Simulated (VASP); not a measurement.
# YSi2 (P6/mmm) in VASP: a series of runs, part 2 of 2

VASP 6.6.1. Earlier steps stand in the parts before.

## (5) Single point, PBEsol (20.82 Å³/atom)

INCAR

```
PREC = Accurate
ENCUT = 520
EDIFF = 1E-7
ISMEAR = 1
SIGMA = 0.35
LREAL = False
LASPH = True
NELM = 100
ALGO = Normal
ISIF = 2
LWAVE = False
LCHARG = False
GGA = PS
NBANDS = 16
```

KPOINTS

```
regular mesh
0
Gamma
  12 12 12
```

POSCAR

```
YSi2
1.0
    4.1349349195      0.0000000000      0.0000000000
   -2.0674674597      3.5809586833      0.0000000000
    0.0000000000      0.0000000000      4.2188740983
Y Si
1 2
Direct
    0.0000000000      0.0000000000      0.0000000000
    0.3333333333      0.6666666667      0.5000000000
    0.6666666667      0.3333333333      0.5000000000
```

Potentials or basis: VASP PAW PBE potentials, release 64 (Y_sv, Si).

Launch:

```bash
> cat potpaw_PBE.64/Y_sv/POTCAR potpaw_PBE.64/Si/POTCAR > POTCAR
> mpirun -np 1 vasp_std > vasp.out
```

OUTCAR:

```text
PREC = Accurate
   ENCUT = 520
   EDIFF = 1E-7
   ISMEAR = 1
   LREAL = False
   LASPH = True
   NELM = 100
   ISIF = 2
   GGA = PS

 ion  position               nearest neighbor table
   1  0.000  0.000  0.000-   2 3.19   3 3.19   2 3.19   3 3.19   2 3.19   2 3.19   3 3.19   3 3.19
                             3 3.19   3 3.19   2 3.19   2 3.19
   2  0.333  0.667  0.500-   3 2.39   3 2.39   3 2.39   1 3.19   1 3.19   1 3.19   1 3.19   1 3.19
                             1 3.19
   3  0.667  0.333  0.500-   2 2.39   2 2.39   2 2.39   1 3.19   1 3.19   1 3.19   1 3.19   1 3.19
                             1 3.19

  LATTYP: Found a hexagonal cell.
[... 648 lines left out ...]

 [... further k-points ...]
[... 5 lines left out ...]
  --------------------------------------------------------------------------------------
  -------------------------------------------------------------------------------------
  Total       -2.4931614     -2.4931614     -4.0623631     -0.0000000     -0.0000000      0.0000000
  in kB      -63.9435038    -63.9435038   -104.1896959     -0.0000000     -0.0000000      0.0000000
  external PRESSURE =     -77.3589012 kB  Pullay stress =       0.0000000 kB

 VOLUME and BASIS-vectors are now :
 -----------------------------------------------------------------------------
  energy-cutoff  :      520.00
  volume of cell :       62.47
      direct lattice vectors                 reciprocal lattice vectors
     4.134934920  0.000000000  0.000000000     0.241841775  0.139627414  0.000000000
    -2.067467460  3.580958683  0.000000000     0.000000000  0.279254828  0.000000000
     0.000000000  0.000000000  4.218874098     0.000000000  0.000000000  0.237030065

 POSITION                                       TOTAL-FORCE (eV/Angst)
 -----------------------------------------------------------------------------------
      0.00000      0.00000      0.00000        -0.000000      0.000000      0.000000
     -0.00000      2.38731      2.10944         0.000000     -0.000000      0.000000
      2.06747      1.19365      2.10944        -0.000000      0.000000      0.000000
 -----------------------------------------------------------------------------------
    total drift:                                0.000000     -0.000000      0.000000

  FREE ENERGIE OF THE ION-ELECTRON SYSTEM (eV)
  ---------------------------------------------------
  free  energy   TOTEN  =       -19.9605005812 eV

  energy  without entropy=      -19.9568082687  energy(sigma->0) =      -19.95926981
```

Wall time 82 s (1 thread of AMD EPYC 9R45 (Zen 5), shared host); peak memory 0.26 GiB.

Results:

```yaml
Free_energy: -19.9605 eV
Pressure: -7.7 GPa
Band_gap_on_the_k_mesh: zero (an odd number of electrons rules out a gap without spin polarisation)
```

Caveat: the cell stands under tension; so wide a smearing shifts energies and pressures; the PAW data sets were made with another functional, which shifts forces and pressure a little.

## (6) Single point, PBEsol (20.82 Å³/atom)

INCAR

```
SYSTEM = YSi2
  ALGO = Normal
  EDIFF = 1E-6
  ENCUT = 520
  GGA = PS
  ISIF = 2
  ISMEAR = 1
  LASPH = .TRUE.
  LCHARG = .FALSE.
  LREAL = .FALSE.
  LWAVE = .FALSE.
  NBANDS = 16
  NELM = 60
  PREC = Accurate
  SIGMA = 0.35
```

KPOINTS

```
k-points
0
G
  12 12 12
  0 0 0
```

POSCAR

```
YSi2
1.0
    4.2188990607      0.0000000000      0.0000000000
   -2.1094495303      3.6536737626      0.0000000000
    0.0000000000      0.0000000000      4.0526178462
Y Si
1 2
Direct
    0.0000000000      0.0000000000      0.0000000000
    0.3333333333      0.6666666667      0.5000000000
    0.6666666667      0.3333333333      0.5000000000
```

Potentials or basis: VASP PAW PBE potentials, release 64 (Y_sv, Si).

Launch:

```bash
> cat potpaw_PBE.64/Y_sv/POTCAR potpaw_PBE.64/Si/POTCAR > POTCAR
> mpirun -np 1 vasp_std > vasp.out
```

Wall time 74 s (1 thread of AMD EPYC 9R45 (Zen 5), shared host); peak memory 0.26 GiB.

Results (log left out):

```yaml
Free_energy: -19.9841 eV
Pressure: -8.1 GPa
Band_gap_on_the_k_mesh: zero (an odd number of electrons rules out a gap without spin polarisation)
```

Stress tensor (GPa, compression positive):
```
-8.47  0.00  0.00
 0.00 -8.47  0.00
 0.00  0.00 -7.44
```

Levels at points of the mesh, in eV from the Fermi level:
```csv
k point,band 5,band 6,band 7,band 8,band 9,band 10,band 11,band 12,band 13,band 14
"(0.00, 0.00, 0.00)",-11.52,-3.18,-3.18,-1.95,-1.69,-1.13,1.02,1.02,2.39,2.39
"(0.50, 0.00, 0.00)",-9.35,-8.32,-3.68,-2.47,-2.06,1.00,1.58,2.35,2.61,3.05
"(0.00, 0.00, 0.50)",-10.62,-5.65,-2.32,-2.32,-0.99,-0.99,-0.83,0.64,0.64,2.31
"(0.50, 0.00, 0.50)",-9.39,-7.41,-4.17,-3.09,-3.08,-0.46,3.09,3.25,3.81,3.83
```

Caveat: the cell stands under tension; so wide a smearing shifts energies and pressures; the PAW data sets were made with another functional, which shifts forces and pressure a little.

## (7) Summary

| cell | gap on the mesh (eV) | pressure (GPa) |
| --- | --- | --- |
| a = 4.305, b = 4.305, c = 3.893 Å, angles 90.0, 90.0, 120.0°, 3 atoms | none | -8.4 |
| a = 4.392, b = 4.392, c = 3.740 Å, angles 90.0, 90.0, 120.0°, 3 atoms | none | -8.6 |
| a = 4.053, b = 4.053, c = 4.392 Å, angles 90.0, 90.0, 120.0°, 3 atoms | none | -7.1 |
| a = 4.135, b = 4.135, c = 4.219 Å, angles 90.0, 90.0, 120.0°, 3 atoms | none | -7.7 |
| a = 4.219, b = 4.219, c = 4.053 Å, angles 90.0, 90.0, 120.0°, 3 atoms | none | -8.1 |

Alike in all rows: task single point; level PBEsol; potentials or basis VASP PAW PBE potentials, release 64 (Y_sv, Si); no spin polarisation; k mesh 12 × 12 × 12; cutoff (eV) 520; smearing methfessel-paxton 0.35 eV.

Caveats: so wide a smearing shifts energies and pressures; the PAW data sets were made with another functional, which shifts forces and pressure a little; the cell stands under tension (at least some runs); the stress differs along the axes, from -10 to -5 GPa (at least some runs); the stress differs along the axes, from -12 to -2 GPa (at least some runs); the stress differs along the axes, from -13 to -4 GPa (at least some runs).

Total energies depend on the potentials used, so only differences within one code and one set of settings carry meaning.
